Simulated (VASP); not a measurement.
# CsGeCl3 (R3m) in VASP: electric field gradients with r2SCAN

Aim: the electric field gradients of CsGeCl3 with r2SCAN.

Everything below comes from runs of VASP 6.6.1. Logs are shortened: lines on timing, memory, paths and dates and some standing lists are left out, and cuts for length are marked.

## 1. The crystal as given

The structure is trigonal, space group R3m (No. 160). The conventional cell has a = 7.694 Å, b = 7.694 Å, c = 9.535 Å, α = 90.00°, β = 90.00°, γ = 120.00°. Around Cs (site symmetry 3m) lie 12 Cl at 3.86 to 3.90 Å. Around Ge (site symmetry 3m) lie 3 Cl at 2.37 Å. Cl (site symmetry m) is surrounded by 1 Ge at 2.37 Å.

The cell comes from a database or a generator and needn't be the stable form of this composition.

## 2. Electric field gradients, r2SCAN

Contents of POSCAR:

```
CsGeCl3
1.0
    3.8468163907      2.2209604787      3.1783005336
   -3.8468163907      2.2209604787      3.1783005336
    0.0000000000     -4.4419209574      3.1783005336
Cs Ge Cl
1 1 3
Direct
    0.9984033500      0.9984033500      0.9984033500
    0.5155331500      0.5155331500      0.5155331500
    0.4967126700      0.4967126700      0.9486381700
    0.4967126700      0.9486381700      0.4967126700
    0.9486381700      0.4967126700      0.4967126700
```

Contents of INCAR.step1:

```
SYSTEM = CsGeCl3
PREC = Accurate ; ENCUT = 520
ISMEAR = -1 ; SIGMA = 0.03
LREAL = .False. ; LASPH = .True.
NELM = 100 ; NBANDS = 30
GGA = PE ; ALGO = Normal
EDIFF = 1E-4 ; LWAVE = .True.
LCHARG = .False.
```

Contents of INCAR.step2:

```
SYSTEM = CsGeCl3
PREC = Accurate ; ENCUT = 520
EDIFF = 1E-8 ; ISMEAR = -1
SIGMA = 0.03 ; LREAL = .False.
LASPH = .True. ; NELM = 100
ALGO = Normal ; ISIF = 2
LWAVE = .False. ; LCHARG = .False.
METAGGA = R2SCAN ; LMIXTAU = .True.
LEFG = .True. ; NBANDS = 30
ISTART = 1
```

Contents of KPOINTS:

```
regular mesh
0
Gamma
  4 4 4
  0 0 0
```

Potentials or basis: VASP PAW PBE potentials, release 64 (Cs_sv, Ge_d, Cl).

Started as:

```sh
$ cat potpaw_PBE.64/Cs_sv/POTCAR potpaw_PBE.64/Ge_d/POTCAR potpaw_PBE.64/Cl/POTCAR > POTCAR
$ cp INCAR.step1 INCAR
$ mpirun -np 1 vasp_std > vasp.out
$ cp INCAR.step2 INCAR
$ mpirun -np 1 vasp_std > vasp.out
```

OUTCAR:

```text
SYSTEM = CsGeCl3
   PREC = Accurate
   ENCUT = 520
   EDIFF = 1E-8
   ISMEAR = -1
   LREAL = .False.
   LASPH = .True.
   NELM = 100
   ISIF = 2
   METAGGA = R2SCAN
   ISTART = 1

 ion  position               nearest neighbor table
   1  0.998  0.998  0.998-
   2  0.516  0.516  0.516-   4 2.37   5 2.37   3 2.37
   3  0.497  0.497  0.949-   2 2.37
   4  0.497  0.949  0.497-   2 2.37
   5  0.949  0.497  0.497-   2 2.37

  LATTYP: Found a trigonal (rhomboedric) cell.
 ALAT       =     5.4618912543
 COS(alpha) =     0.0079197291

  Lattice vectors:

 A1 = (   3.8468163907,   2.2209604787,   3.1783005336)
 A2 = (  -3.8468163907,   2.2209604787,   3.1783005336)
 A3 = (   0.0000000000,  -4.4419209574,   3.1783005336)

Analysis of symmetry for initial positions (statically):
=====================================================================
 Subroutine PRICEL returns:
 Original cell was already a primitive cell.

 Routine SETGRP: Setting up the symmetry group for a
 trigonal (rhombohedral) supercell.

 Subroutine GETGRP returns: Found  6 space group operations
 (whereof  6 operations were pure point group operations)
 out of a pool of 12 trial point group operations.

The static configuration has the point symmetry C_3v.

Analysis of symmetry for dynamics (positions and initial velocities):
=====================================================================
 Subroutine PRICEL returns:
 Original cell was already a primitive cell.

 Routine SETGRP: Setting up the symmetry group for a
 trigonal (rhombohedral) supercell.

 Subroutine GETGRP returns: Found  6 space group operations
 (whereof  6 operations were pure point group operations)
 out of a pool of 12 trial point group operations.

The dynamic configuration has the point symmetry C_3v.

 Subroutine INISYM returns: Found  6 space group operations
 (whereof  6 operations are pure point group operations),
 and found     1 'primitive' translations

----------------------------------------------------------------------------------------

                                     Primitive cell

  volume of cell :     162.9253

  direct lattice vectors                    reciprocal lattice vectors
     3.846816391  2.220960479  3.178300534     0.129977610  0.075042608  0.104877852
    -3.846816391  2.220960479  3.178300534    -0.129977610  0.075042608  0.104877852
     0.000000000 -4.441920957  3.178300534     0.000000000 -0.150085216  0.104877852

  length of vectors
     5.461891254  5.461891254  5.461891254     0.183098159  0.183098159  0.183098159

  position of ions in fractional coordinates (direct lattice)
     0.998403350  0.998403350  0.998403350
     0.515533150  0.515533150  0.515533150
     0.496712670  0.496712670  0.948638170
     0.496712670  0.948638170  0.496712670
     0.948638170  0.496712670  0.496712670

  ion indices of the primitive-cell ions
   primitive index   ion index
                 1           1
                 2           2
                 3           3
                 4           4
                 5           5

----------------------------------------------------------------------------------------

 KPOINTS: regular mesh

Automatic generation of k-mesh.
 Grid dimensions read from file:
 generate k-points for:    4    4    4

 Generating k-lattice:

  Cartesian coordinates                     Fractional coordinates (reciprocal lattice)
     0.032494402  0.018760652  0.026219463     0.250000000  0.000000000 -0.000000000
    -0.032494402  0.018760652  0.026219463     0.000000000  0.250000000 -0.000000000
     0.000000000 -0.037521304  0.026219463    -0.000000000 -0.000000000  0.250000000

  Length of vectors
     0.045774540  0.045774540  0.045774540

  Shift w.r.t. Gamma in fractional coordinates (k-lattice)
     0.000000000  0.000000000  0.000000000

 Subroutine IBZKPT returns following result:
 ===========================================

 Found     13 irreducible k-points:

 Following reciprocal coordinates:
            Coordinates               Weight
  0.000000  0.000000  0.000000      1.000000
  0.250000 -0.000000 -0.000000      6.000000
  0.500000 -0.000000 -0.000000      3.000000
  0.250000  0.250000 -0.000000      6.000000
  0.500000  0.250000 -0.000000     12.000000
 -0.250000  0.250000  0.000000      6.000000
  0.500000  0.500000 -0.000000      3.000000
  0.250000  0.250000  0.250000      2.000000
  0.500000  0.250000  0.250000      6.000000
 -0.250000  0.250000  0.250000      6.000000
  0.500000  0.500000  0.250000      6.000000
 -0.250000  0.500000  0.250000      6.000000
  0.500000  0.500000  0.500000      1.000000
   k-points           NKPTS =     13   k-points in BZ     NKDIM =     13   number of bands    NBANDS=     30
   number of dos      NEDOS =    301   number of ions     NIONS =      5
   total plane-waves  NPLWV =  74088
   dimension x,y,z NGX =    42 NGY =   42 NGZ =   42
   dimension x,y,z NGXF=    84 NGYF=   84 NGZF=   84
   ions per type =               1   1   3
   NGX,Y,Z   is equivalent  to a cutoff of  12.78, 12.78, 12.78 a.u.
   NGXF,Y,Z  is equivalent  to a cutoff of  25.57, 25.57, 25.57 a.u.
 SYSTEM =  CsGeCl3
   PREC   = accura    normal or accurate (medium, high low for compatibility)
   ISTART =      1    job   : 0-new  1-cont  2-samecut
   ICHARG =      0    charge: 1-file 2-atom 10-const
   ISPIN  =      1    spin polarized calculation?
   LNONCOLLINEAR =      F non collinear calculations
   LSORBIT =      F    spin-orbit coupling
   LASPH  =      T    aspherical Exc in radial PAW
   ENCUT  =  520.0 eV  38.22 Ry    6.18 a.u.  10.16 10.16 10.16*2*pi/ulx,y,z
   NELM   =    100;   NELMIN=  2; NELMDL=  0     # of ELM steps
   EDIFF  = 0.1E-07   stopping-criterion for ELM
   LREAL  =      F    real-space projection
   EDIFFG = 0.1E-06   stopping-criterion for IOM
   NSW    =      0    number of steps for IOM
   IBRION =     -1    ionic relax: 0-MD 1-quasi-New 2-CG
   NFREE  =      0    steps in history (QN), initial steepest desc. (CG)
   ISIF   =      2    stress and relaxation
   ISYM   =      2    0-nonsym 1-usesym 2-fastsym
   POTIM  = 0.5000    time-step for ionic-motion
   TEBEG  =    0.0;   TEEND  =   0.0 temperature during run
   PSTRESS=    0.0 pullay stress
   NELECT =      44.0000    total number of electrons
   NUPDOWN=      -1.0000    fix difference up-down
   EMIN   =  10.00;   EMAX   =-10.00  energy-range for DOS
   EFERMI =   0.00;   METHOD = LEGACY
   ISMEAR =    -1;   SIGMA  =   0.03  broadening in eV -4-tet -1-fermi 0-gaus
   EFERMI_NEDOS =   21; number of points for ismear=-14 and -15
   IALGO  =     38    algorithm
   IMIX   =      4    mixing-type and parameters
     AMIX     =   0.40;   BMIX     =  1.00
     AMIX_MAG =   1.60;   BMIX_MAG =  1.00
  volume/ion in A,a.u.               =      32.59       219.89
  Fermi-wavevector in a.u.,A,eV,Ry     =   1.058188  1.999686 15.235289  1.119762
  Thomas-Fermi vector in A             =   2.193488
   LORBIT       =      0    0 simple, 1 ext, 2 COOP (PROOUT), +10 PAW based schemes
   METAGGA = R2SCAN    functional components
   LHFCALC =     F    Hartree Fock is set to
   AEXX    =    0.0000 exact exchange contribution
   IVDW    =     0    specifies the selected vdW correction
   LEPSILON=     F    determine dielectric tensor
   LRPA    =     F    only Hartree local field effects (RPA)
 non-spin polarized calculation
  energy-cutoff  :      520.00
  volume of cell :      162.93
 maximum number of plane-waves:      4402
 NGX is ok and might be reduce to    42
   NGX = 21   NGY = 21   NGZ = 21

 number of electron      43.9999989 magnetization

 Free energy of the ion-electron system (eV)
  ---------------------------------------------------
  ext. energy  EPLUGINS =         0.00000000
  ---------------------------------------------------
  free energy    TOTEN  =       -64.62849254 eV

  energy without entropy =      -64.62849254  energy(sigma->0) =      -64.62849254

 E-fermi :   1.8748     XC(G=0):  -8.3787

 val. band max:        1.2799323549   @ k =   0.5000   0.5000   0.5000
 cond. band min:       3.6906616488   @ k =   0.5000   0.5000   0.5000
 fundamental gap:      2.4107292939
 Fermi energy:         1.8747679789

 k-point     1 :       0.0000    0.0000    0.0000
  band No.  band energies     occupation
      1     -24.0138      2.00000
      2     -24.0138      2.00000
      3     -23.9659      2.00000
      4     -23.9659      2.00000
      5     -23.9383      2.00000
      6     -20.6239      2.00000
[... 22 lines left out ...]
     29       7.5968      0.00000
     30       7.5968      0.00000

 k-point     2 :       0.2500   -0.0000   -0.0000
  band No.  band energies     occupation
      1     -24.0138      2.00000
      2     -24.0133      2.00000
      3     -23.9659      2.00000
      4     -23.9657      2.00000
      5     -23.9384      2.00000
      6     -20.6219      2.00000
[... 22 lines left out ...]
     29       7.2029      0.00000
     30       7.8835      0.00000

 k-point     3 :       0.5000   -0.0000   -0.0000
  band No.  band energies     occupation
      1     -24.0139      2.00000
      2     -24.0127      2.00000
      3     -23.9659      2.00000
      4     -23.9655      2.00000
      5     -23.9384      2.00000
      6     -20.6199      2.00000
[... 319 lines left out ...]
     29       8.0264      0.00000
     30       8.3225      0.00000

 k-point    13 :       0.5000    0.5000    0.5000
  band No.  band energies     occupation
      1     -24.0121      2.00000
      2     -24.0121      2.00000
      3     -23.9654      2.00000
      4     -23.9654      2.00000
      5     -23.9384      2.00000
      6     -20.6143      2.00000
[... 22 lines left out ...]
     29       7.3788      0.00000
     30       8.7680      0.00000

------------------------ aborting loop because EDIFF is reached ----------------------------------------

  FORCE on cell =-STRESS in cart. coord.  units (eV):
  Direction    XX          YY          ZZ          XY          YZ          ZX
  --------------------------------------------------------------------------------------
  -------------------------------------------------------------------------------------
  Total       -0.0047168     -0.0047168     -0.0369407      0.0000000      0.0000000     -0.0000000
  in kB       -0.0463845     -0.0463845     -0.3632685      0.0000000      0.0000000     -0.0000000
  external PRESSURE =      -0.1520125 kB  Pullay stress =       0.0000000 kB

 VOLUME and BASIS-vectors are now :
 -----------------------------------------------------------------------------
  energy-cutoff  :      520.00
  volume of cell :      162.93
      direct lattice vectors                 reciprocal lattice vectors
     3.846816391  2.220960479  3.178300534     0.129977610  0.075042608  0.104877852
    -3.846816391  2.220960479  3.178300534    -0.129977610  0.075042608  0.104877852
     0.000000000 -4.441920957  3.178300534     0.000000000 -0.150085216  0.104877852

 POSITION                                       TOTAL-FORCE (eV/Angst)
 -----------------------------------------------------------------------------------
      0.00000      0.00000      9.51968        -0.000000     -0.000000     -0.000074
      0.00000      0.00000      4.91556        -0.000000     -0.000000     -0.023345
      0.00000     -2.00742      6.17246        -0.000000      0.000624      0.007806
     -1.73847      1.00371      6.17246         0.000540     -0.000312      0.007806
      1.73847      1.00371      6.17246        -0.000540     -0.000312      0.007806
 -----------------------------------------------------------------------------------
    total drift:                               -0.000000     -0.000014     -0.001580

  FREE ENERGIE OF THE ION-ELECTRON SYSTEM (eV)
  ---------------------------------------------------
  free  energy   TOTEN  =       -64.6284925366 eV

  energy  without entropy=      -64.6284925366  energy(sigma->0) =      -64.62849254

 Electric field gradients (V/A^2)
---------------------------------------------------------------------
 ion       V_xx      V_yy      V_zz      V_xy      V_xz      V_yz
---------------------------------------------------------------------
   1      -1.795    -1.795     3.590     0.000     0.000    -0.000
   2      33.833    33.833   -67.667    -0.000     0.000     0.000
   3     -61.728    72.671   -10.944     0.000    -0.000   -84.817
   4      39.072   -28.128   -10.944   -58.196   -73.454    42.409
   5      39.072   -28.128   -10.944    58.196    73.454    42.409
---------------------------------------------------------------------

 Electric field gradients after diagonalization (V/A^2)
 (convention: |V_zz| > |V_xx| > |V_yy|)
----------------------------------------------------------------------
 ion       V_xx      V_yy      V_zz     asymmetry (V_yy - V_xx)/ V_zz
----------------------------------------------------------------------
   1      -1.795    -1.795     3.590       0.000
   2      33.833    33.833   -67.667       0.000
   3     -63.698   -61.728   125.425       0.016
   4     -63.698   -61.728   125.425       0.016
   5     -63.698   -61.728   125.425       0.016
----------------------------------------------------------------------

           NMR quadrupolar parameters

 Cq : quadrupolar parameter    Cq=e*Q*V_zz/h
 eta: asymmetry parameters     (V_yy - V_xx)/ V_zz
 Q  : nuclear electric quadrupole moment in mb (millibarn)
----------------------------------------------------------------------
 ion       Cq(MHz)       eta       Q (mb)
----------------------------------------------------------------------
   1       0.009       0.000       1.000
   2      -0.164       0.000       1.000
   3       0.303       0.016       1.000
   4       0.303       0.016       1.000
   5       0.303       0.016       1.000
----------------------------------------------------------------------
```

Run time: 3.3 min. Hardware: 1 thread of Intel Xeon Platinum 8559C (Emerald Rapids), shared host; peak memory 0.32 GiB.

Results:

* Free energy: -64.6285 eV
* Pressure: 0.0 GPa
* Largest force: 0.023 eV/Å
* Band gap on the k mesh: 2.41 eV, direct

Forces in eV/Å, atoms in the order of the input:
```
Cs   0.000  0.000  0.000
Ge   0.000  0.000 -0.023
Cl   0.000  0.001  0.008
Cl   0.001  0.000  0.008
Cl  -0.001  0.000  0.008
```

Levels at points of the mesh, in eV from the valence-band top:
| k point | band 20 | band 21 | band 22 | band 23 | band 24 | band 25 |
| --- | --- | --- | --- | --- | --- | --- |
| (0.00, 0.00, 0.00) | -2.78 | -2.78 | -2.52 | 4.06 | 4.66 | 4.66 |
| (0.50, 0.00, 0.00) | -2.91 | -2.88 | -1.66 | 3.23 | 5.27 | 5.56 |
| (0.50, 0.50, 0.00) | -2.94 | -2.49 | -0.78 | 2.81 | 2.87 | 5.35 |
| (0.50, 0.50, 0.50) | -2.51 | -2.45 | 0.00 | 2.41 | 2.41 | 2.49 |

Electric field gradients, principal values (V/Å²):
```csv
atom,Vxx,Vyy,Vzz
1 Cs,-1.795,-1.795,3.590
2 Ge,33.833,33.833,-67.667
3 Cl,-61.728,-63.698,125.425
4 Cl,-61.728,-63.698,125.425
5 Cl,-61.728,-63.698,125.425
```

Caveat: the PAW data sets were made with another functional, which shifts forces and pressure a little; spin-orbit coupling is left out, which moves the levels of the heavy elements. r2SCAN opens gaps a little over a GGA but as a rule still falls short of measured ones.
